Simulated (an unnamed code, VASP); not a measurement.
# Ti32NO63 (N_O, layer 2) in two plane-wave programs

Wanted: the spread between two codes on one cell, functional and k mesh. The cell is taken from a series of runs on this material, whose earlier steps may have relaxed or scaled it; both programs get it as it stands.

Main program and level: unnamed code; plane waves, with VASP 6.6.1 beside it; single point at PBEsol.

## Step 1: The starting structure

The cell holds 96 atoms: 32 Ti, 63 O and 1 N. Cell: a = 9.091 Å, b = 11.039 Å, c = 22.000 Å, α = 90.0°, β = 90.0°, γ = 90.0°. It derives from TiO2 (TiO2 (Pbcn)), repeated 2×2×1. Vacuum lies along c. Nearest the centre at fractional (0.610, 0.561, 0.632): N96 at 0.15 Å, Ti16 at 1.90 Å, Ti31 at 2.10 Å, Ti6 at 2.16 Å, O43 at 2.67 Å, O63 at 2.69 Å, O61 at 2.74 Å, O76 at 2.77 Å.

## Step 2: unnamed code: single point, PBEsol

The unnamed code runs on its PAW soft_1 files.

A single point gives forces, pressure and levels at one fixed geometry, so differences don't come from the geometry; what else differs is listed under the comparison.

Contents of input.yaml:

```yaml
crystal:
  lattice:
    - [9.0907, 0.0, 0.0]
    - [0.0, 11.039238, 0.0]
    - [0.0, 0.0, 22.0]
  atoms:
    - { symbol: Ti, position: [0.22036464, 0.33392667, 0.33582585] }
    - { symbol: Ti, position: [0.4805651, 0.41854791, 0.44177801] }
    - { symbol: Ti, position: [0.26822935, 0.16881764, 0.44227708] }
    - { symbol: Ti, position: [0.52800055, 0.08412215, 0.33603984] }
    - { symbol: Ti, position: [0.229847, 0.33158917, 0.55726612] }
    - { symbol: Ti, position: [0.46935938, 0.41560838, 0.66184652] }
    - { symbol: Ti, position: [0.28140262, 0.16819764, 0.66510226] }
    - { symbol: Ti, position: [0.51782324, 0.08253755, 0.55768163] }
    - { symbol: O, position: [0.3610993, 0.31029107, 0.48136016] }
    - { symbol: O, position: [0.12856486, 0.45719987, 0.29799528] }
    - { symbol: O, position: [0.38930661, 0.4396724, 0.36757788] }
    - { symbol: O, position: [0.13273283, 0.316411, 0.40876768] }
    - { symbol: O, position: [0.35956929, 0.18980747, 0.36759233] }
    - { symbol: O, position: [0.11597158, 0.06657305, 0.40889165] }
    - { symbol: O, position: [0.38796006, 0.06047207, 0.48175662] }
    - { symbol: O, position: [0.12020831, 0.20705687, 0.29790758] }
    - { symbol: O, position: [0.37957313, 0.29030593, 0.70382806] }
    - { symbol: O, position: [0.11037726, 0.44023573, 0.51783224] }
    - { symbol: O, position: [0.38131213, 0.43518746, 0.58887394] }
    - { symbol: O, position: [0.13980978, 0.31144918, 0.63263546] }
    - { symbol: O, position: [0.3671289, 0.18565946, 0.59124328] }
    - { symbol: O, position: [0.11008525, 0.06074674, 0.63187075] }
    - { symbol: O, position: [0.37076707, 0.04155676, 0.70195552] }
    - { symbol: O, position: [0.13811532, 0.1904066, 0.51809448] }
    - { symbol: Ti, position: [0.22120072, 0.83463556, 0.3359451] }
    - { symbol: Ti, position: [0.48176623, 0.91940918, 0.44251104] }
    - { symbol: Ti, position: [0.26759187, 0.6697165, 0.44187259] }
    - { symbol: Ti, position: [0.52865589, 0.58444424, 0.33587368] }
    - { symbol: Ti, position: [0.23119683, 0.83350076, 0.55693152] }
    - { symbol: Ti, position: [0.47057568, 0.91596269, 0.66397445] }
    - { symbol: Ti, position: [0.27737479, 0.66648918, 0.66284315] }
    - { symbol: Ti, position: [0.51526676, 0.58183834, 0.55593744] }
    - { symbol: O, position: [0.36158855, 0.8104214, 0.48148604] }
    - { symbol: O, position: [0.12852962, 0.95725125, 0.29800157] }
    - { symbol: O, position: [0.38944547, 0.93994862, 0.36787332] }
    - { symbol: O, position: [0.13318706, 0.81658483, 0.40886145] }
    - { symbol: O, position: [0.35984445, 0.68999012, 0.36743274] }
    - { symbol: O, position: [0.11611094, 0.56668343, 0.40879971] }
    - { symbol: O, position: [0.38727774, 0.56002975, 0.48105148] }
    - { symbol: O, position: [0.12085272, 0.70730374, 0.29804906] }
    - { symbol: O, position: [0.37851984, 0.79226084, 0.70125443] }
    - { symbol: O, position: [0.11146541, 0.94108841, 0.51777032] }
    - { symbol: O, position: [0.38337127, 0.93473244, 0.59075323] }
    - { symbol: O, position: [0.13967091, 0.81077275, 0.63169392] }
    - { symbol: O, position: [0.36885302, 0.68458773, 0.5903109] }
    - { symbol: O, position: [0.11202314, 0.56130876, 0.63033151] }
[... 2 lines left out ...]
    - { symbol: Ti, position: [0.72087798, 0.33410182, 0.33602507] }
    - { symbol: Ti, position: [0.98083587, 0.41888551, 0.44199385] }
    - { symbol: Ti, position: [0.7683603, 0.16835251, 0.44228425] }
    - { symbol: Ti, position: [1.02791269, 0.08423209, 0.33606143] }
    - { symbol: Ti, position: [0.73177322, 0.3320387, 0.55678254] }
    - { symbol: Ti, position: [0.97221793, 0.41542992, 0.6634714] }
    - { symbol: Ti, position: [0.7774763, 0.16635177, 0.66365678] }
    - { symbol: Ti, position: [1.01822861, 0.08204219, 0.55799264] }
[... 16 lines left out ...]
    - { symbol: Ti, position: [0.72111495, 0.8342968, 0.33602344] }
    - { symbol: Ti, position: [0.98057165, 0.91896923, 0.44228814] }
    - { symbol: Ti, position: [0.76802338, 0.66930788, 0.44229035] }
    - { symbol: Ti, position: [1.02812707, 0.58449209, 0.33589893] }
    - { symbol: Ti, position: [0.73060139, 0.83121825, 0.55797642] }
    - { symbol: Ti, position: [0.97268256, 0.91752423, 0.66363984] }
    - { symbol: Ti, position: [0.78360168, 0.66676593, 0.66558906] }
    - { symbol: Ti, position: [1.0179367, 0.58270756, 0.55697604] }
[... 7 lines left out ...]
    - { symbol: O, position: [0.62110983, 0.70706939, 0.29791664] }
    - { symbol: O, position: [0.8789504, 0.79800381, 0.70308943] }
    - { symbol: O, position: [0.61151078, 0.94057647, 0.51840883] }
    - { symbol: O, position: [0.88327537, 0.93447888, 0.59096257] }
    - { symbol: O, position: [0.64018084, 0.81093237, 0.63256417] }
    - { symbol: O, position: [0.86662845, 0.68411742, 0.59127258] }
    - { symbol: "N", position: [0.6073066, 0.55732794, 0.63856676] }
    - { symbol: O, position: [0.88300332, 0.54657908, 0.70241712] }
    - { symbol: O, position: [0.63812226, 0.69079515, 0.51810257] }
basis:
  ecutwfc: 420
  xc_grid: 2
hamiltonian:
  xc: pbesol
  pseudopotentials: { kind: paw, paw: { folder: soft_1 }, xc_functional: pbe }
kpoints:
  mp_grid: { grid: [1, 1, 1] }
magnetization:
  spin_polarized: true
  initial_magnetization: 1
  spin_locking: { lock_magnetization: hard }
scf:
  occupations: { method: fermi_dirac, width: 0.01 }
  max_iter: 80
output:
  forces: true
  eigenvalues: true
  eigenstates: { localisation: true }
  populations: true
checkpoint:
  write: "../layer2_M1.point.pbesol.run"
  compress: false
  write_wavefunctions: false
  write_every: 100000
```

Started as:

```sh
> dft run input.yaml --threads 32 --pin off --max-ram 84787MiB --backend cuda --events-out ev --progress --plain --runs-dir out --max-vram 78GiB
```

Output:

```text
Engine: dft, aarch64-unknown-linux-gnu
[...]
Pseudopotential: Ti, paw, valence charge 12, recommended cutoff 420 eV (normal), soft_1/Ti.paw
Pseudopotential: O, paw, valence charge 6, recommended cutoff 420 eV (normal), soft_1/O.paw
Pseudopotential: N, paw, valence charge 5, recommended cutoff 420 eV (normal), soft_1/N.paw
Functional definition: PBEsol
[...]
Crystal: 96 atoms, lattice volume = 2207.797 Å³
Basis set: ecut = 420 eV, 43131 PW (Γ), exchange–correlation on 128×150×300 points (8 copies of the dense FFT grid, shifted against one another)
Bands: 480, of which v1, the nominal top of the filled ones, is band 384 counted from 1 (383 counted from 0)
[...]
Space group: P1 (ITA 1), of the structure as read, at distance tolerance 1.3e-4 Å
[...]
spin=Collinear: Resta preconditioning applied to the charge; magnetization (m = ρ↑ − ρ↓) channel mixes plain (no charge-response kernel on spin).
SCF iter   2: F=—  HF=-115003.073718 eV  |F-HF|=—  |Δ(HF+E_count)|=    1.32e2  Δρ=1.92e-2 (↑1.91e-2 ↓1.92e-2)  dr2=3.46e1  dr2_m=1.75e-1  M=1.000 μB ∫|m|=1.086 μB  β_m=0.33  ethr=3.10e-3  ⟨swp⟩=4.0  H [...]
[...]
SCF iter   4: F=—  HF=-114996.983384 eV  |F-HF|=—  |Δ(HF+E_count)|=   1.04e-1  Δρ=1.13e-2 (↑1.10e-2 ↓1.13e-2)  dr2=1.23e1  dr2_m=2.49e-2  M=1.000 μB ∫|m|=1.141 μB  β_m=0.46  ethr=1.25e-3  ⟨swp⟩=4.0  H [...]
SCF iter   5: F=—  HF=-114995.314623 eV  |F-HF|=—  |Δ(HF+E_count)|=    1.67e0  Δρ=3.62e-3 (↑3.62e-3 ↓3.60e-3)  dr2=1.29e0  dr2_m=4.71e-3  M=1.000 μB ∫|m|=1.169 μB  β_m=0.51  ethr=1.25e-3  ⟨swp⟩=2.0  H [...]
[...]
SCF 1 converged in 16 iterations: F = -114995.234904 eV  dr2 = 4.10e-8
[...]
SCF converged after 16 iterations
[...]
--- Löwdin populations: 96 sites ---
[...]
spilling = 0.003373 (of n_electrons = 767.000000)
[...]
```

It took 3.8 s on 1 × NVIDIA GB200 (shared by up to 2 runs) with 32 threads of Arm Neoverse V2, shared host; peak memory 1.8 GiB.

## Step 3: VASP: single point, PBEsol

The same cell, functional, mesh and smearing now go to VASP, with its own data sets and cutoff.

Lines of VASP's logs that name or quote its potential files are left out.

Contents of INCAR:

```
SYSTEM = Ti32NO63
PREC = Accurate
ENCUT = 520
EDIFF = 1E-06
NELM = 200
ISMEAR = -1
SIGMA = 0.01
LREAL = Auto
ALGO = Normal
GGA = PS
NBANDS = 456
ISPIN = 2
MAGMOM = -0 0 -0 -0 -0 -0.02 -0 -0 -0 -0 -0 0 0 -0 0 0 0 0 0 -0 -0 0 0 -0 0 0 -0 -0 0 -0 -0.01 -0 0 0 0 -0 0 0 -0 0 -0 0 0 0 -0 0 -0 0 0 0 0 0 0 -0 0 0 0 0 0 0 0.03 0 0.07 0 -0 -0 0 0 0 0 -0 0 0 0.01 0.01 0.04 0 0.01 0 0 0 0 -0 0 0 0 0 -0 0 -0 0 0.02 0.01 0.02 -0 0.57
LASPH = .TRUE.
LMAXMIX = 4
LORBIT = 11
LWAVE = .FALSE.
LCHARG = .FALSE.
ISIF = 2
NUPDOWN = 1
GGA_COMPAT = .FALSE.
NCORE = 2
```

Contents of POSCAR:

```
Ti32NO63
1.0
    9.0907000000      0.0000000000      0.0000000000
    0.0000000000     11.0392380000      0.0000000000
    0.0000000000      0.0000000000     22.0000000000
Ti O N
32 63 1
Direct
    0.2203646429      0.3339266708      0.3358258515
    0.4805651029      0.4185479057      0.4417780053
[... 2 atom lines left out ...]
    0.2298469957      0.3315891721      0.5572661193
    0.4693593831      0.4156083812      0.6618465233
[... 6 atom lines left out ...]
    0.2311968325      0.8335007611      0.5569315217
    0.4705756817      0.9159626914      0.6639744493
    0.2773747922      0.6664891807      0.6628431511
    0.5152667632      0.5818383450      0.5559374361
[... 4 atom lines left out ...]
    0.7317732207      0.3320386998      0.5567825446
    0.9722179253      0.4154299227      0.6634714000
    0.7774762973      0.1663517740      0.6636567761
[... 3 atom lines left out ...]
    0.7680233788      0.6693078819      0.4422903479
[... 1 atom line left out ...]
    0.7306013919      0.8312182479      0.5579764156
[... 1 atom line left out ...]
    0.7836016761      0.6667659326      0.6655890624
    0.0179367002      0.5827075565      0.5569760400
    0.3610992993      0.3102910700      0.4813601623
[... 7 atom lines left out ...]
    0.3795731331      0.2903059309      0.7038280632
[... 1 atom line left out ...]
    0.3813121306      0.4351874621      0.5888739447
    0.1398097760      0.3114491799      0.6326354560
    0.3671288973      0.1856594567      0.5912432755
[... 3 atom lines left out ...]
    0.3615885479      0.8104213991      0.4814860375
[... 5 atom lines left out ...]
    0.3872777377      0.5600297533      0.4810514806
[... 1 atom line left out ...]
    0.3785198357      0.7922608360      0.7012544320
[... 1 atom line left out ...]
    0.3833712673      0.9347324436      0.5907532272
    0.1396709081      0.8107727486      0.6316939243
    0.3688530181      0.6845877265      0.5903108997
    0.1120231370      0.5613087569      0.6303315108
    0.3666789039      0.5423174927      0.7006072766
[... 1 atom line left out ...]
    0.8615252359      0.3099572586      0.4813356703
[... 7 atom lines left out ...]
    0.8744853356      0.2963711305      0.7013359157
    0.6125505315      0.4418182631      0.5183605631
    0.8813380899      0.4355465703      0.5910171958
    0.6369490509      0.3112829045      0.6307766942
    0.8664706736      0.1850348789      0.5908091830
[... 2 atom lines left out ...]
    0.6378365680      0.1904448911      0.5178606160
    0.8616628471      0.8101195679      0.4816488063
[... 4 atom lines left out ...]
    0.6160191584      0.5665738475      0.4088353311
    0.8877264435      0.5602246523      0.4811568675
[... 1 atom line left out ...]
    0.8789503955      0.7980038114      0.7030894328
    0.6115107789      0.9405764719      0.5184088275
    0.8832753726      0.9344788814      0.5909625691
    0.6401808440      0.8109323693      0.6325641660
    0.8666284485      0.6841174225      0.5912725820
    0.8830033224      0.5465790771      0.7024171197
    0.6381222551      0.6907951520      0.5181025652
    0.6073066034      0.5573279435      0.6385667645
```

Contents of KPOINTS:

```
Automatic mesh
0
Gamma
1 1 1
0 0 0
```

Potentials, in the order of the species: Ti_sv, O and N (PBE family, release 64).

Started as:

```sh
> mpirun -np 8 vasp_gam
```

Output:

```text
[banner, memory and clock lines left out]
running    8 mpi-ranks, on    1 nodes
[...]
|                                                                             |
|               ----> ADVICE to this user running VASP <----                  |
|                                                                             |
|     You enforced a specific xc type in the INCAR file but a different       |
|     [... a line on the potential file left out ...]
|     I HOPE YOU KNOW WHAT YOU ARE DOING!                                     |
|                                                                             |

 LDA part: xc-table for (Slater+PW92), standard interpolation
 POSCAR, INCAR and KPOINTS ok, starting setup
[...]
entering main loop
       N       E                     dE             d eps       ncg     rms          rms(c)
DAV:   1     0.138940569710E+05    0.13894E+05   -0.42580E+05  1952   0.184E+03
DAV:   2     0.219302928490E+04   -0.11701E+05   -0.11286E+05  2104   0.563E+02
DAV:   3    -0.723169564823E+03   -0.29162E+04   -0.27932E+04  2296   0.258E+02
DAV:   4    -0.111044676764E+04   -0.38728E+03   -0.38567E+03  2592   0.982E+01
[...]
DAV:  31    -0.881988392352E+03   -0.32037E-05   -0.24033E-07  1144   0.755E-04    0.394E-04
DAV:  32    -0.881988393495E+03   -0.11433E-05   -0.12406E-07  1072   0.614E-04    0.261E-04
DAV:  33    -0.881988393967E+03   -0.47222E-06   -0.66641E-08  1064   0.445E-04
   1 F= -.88198839E+03 E0= -.88198839E+03  d E =-.771407E-15  mag=     1.0002
```

From OUTCAR (step 3):

```text
  FREE ENERGIE OF THE ION-ELECTRON SYSTEM (eV)
  ---------------------------------------------------
  free  energy   TOTEN  =      -881.9883939671 eV

  energy  without entropy=     -881.9883939671  energy(sigma->0) =     -881.98839397

 magnetization (x)
# of ion       s       p       d       tot
------------------------------------------
    1       -0.000  -0.000   0.000   0.000
    2        0.000   0.001   0.001   0.001
    3        0.000   0.000  -0.000  -0.000
    4       -0.000   0.000  -0.000  -0.000
    5        0.000   0.000  -0.000  -0.000
    6       -0.001  -0.002  -0.025  -0.029
    7       -0.000  -0.000  -0.001  -0.001
    8       -0.000   0.000  -0.000  -0.000
    9       -0.000   0.000  -0.000  -0.000
   10       -0.000  -0.000  -0.000  -0.000
   11       -0.000  -0.000  -0.001  -0.001
   12        0.000  -0.000   0.000   0.000
   13       -0.000   0.000   0.000   0.001
[...]
--------------------------------------------------
tot          0.017   0.727  -0.036   0.708
```

The cell holds one magnetic atom, so no antiferromagnetic order fits into it. The PAW data sets were made with PBE, which is usual practice but a small mismatch for other functionals.

## Step 4: Differences

Known differences besides the PAW data sets themselves: VASP starts from the moments at which the unnamed code ended; the cutoff is 420 eV in the unnamed code and 520 eV in VASP (PREC = Accurate, projectors in real space); the unnamed code makes its cores anew for this functional, VASP keeps those of its PBE data sets; site moments are counted in spheres of each program's own size. Total energies have different zeros and are not compared.

The two programs side by side:

```tsv
quantity	unnamed code	VASP	difference
total moment (μB)	1.00	1.00	0.00
moment on N96 (μB)	0.57	0.51	+0.06
moment on O63 (μB)	0.07	0.07	0.00
```

Forces on 10 of the 96 atoms, picked by the larger force of the two programs (eV/Å; atoms numbered as in POSCAR):

```tsv
atom	unnamed code x, y, z	VASP x, y, z
Ti1	0.009, 0.014, -0.009	0.117, 0.002, -0.049
Ti4	-0.011, 0.012, -0.003	-0.113, 0.001, -0.046
Ti7	0.008, 0.013, 0.004	-0.110, 0.018, 0.036
Ti9	-0.004, 0.014, -0.004	0.105, -0.007, -0.044
Ti12	-0.018, 0.009, -0.006	-0.125, -0.003, -0.048
Ti17	0.002, 0.017, -0.012	0.111, 0.004, -0.056
Ti22	0.021, -0.008, -0.008	0.126, 0.008, 0.024
Ti23	0.003, 0.013, 0.005	-0.100, 0.032, 0.040
Ti25	-0.001, 0.015, -0.008	0.108, 0.000, -0.051
Ti30	0.000, 0.006, -0.003	0.102, 0.024, 0.040
```

The forces differ by 39 meV/Å r.m.s., which is 97.7 % of the r.m.s. force of 0.04 eV/Å (both taken over all components).

## Step 5: Outcome

```json
{
  "r.m.s. force difference (single point, PBEsol)": "39 meV/Å"
}
```

The r.m.s. force difference is 39 meV/Å (single point, PBEsol), beyond the 12 meV/Å picked in this series as the mark of a large difference. No further run was made for the single point, PBEsol pair, so its cause stays open. How closely two codes agree says nothing of how well the functional describes the real material.

[Lines on the potential files, build, host, timing and source positions are cut from VASP's logs without a mark.]

[Logs are printed without paths, hosts, clocks, repeated set-up lines and the standing remarks that a program may print on its own settings, such as how far it seeks lower states.]

[Hosts, paths, dates, database ids (printed as entryN), source tags and the programs' standing remarks are cut or masked in the printed files.]
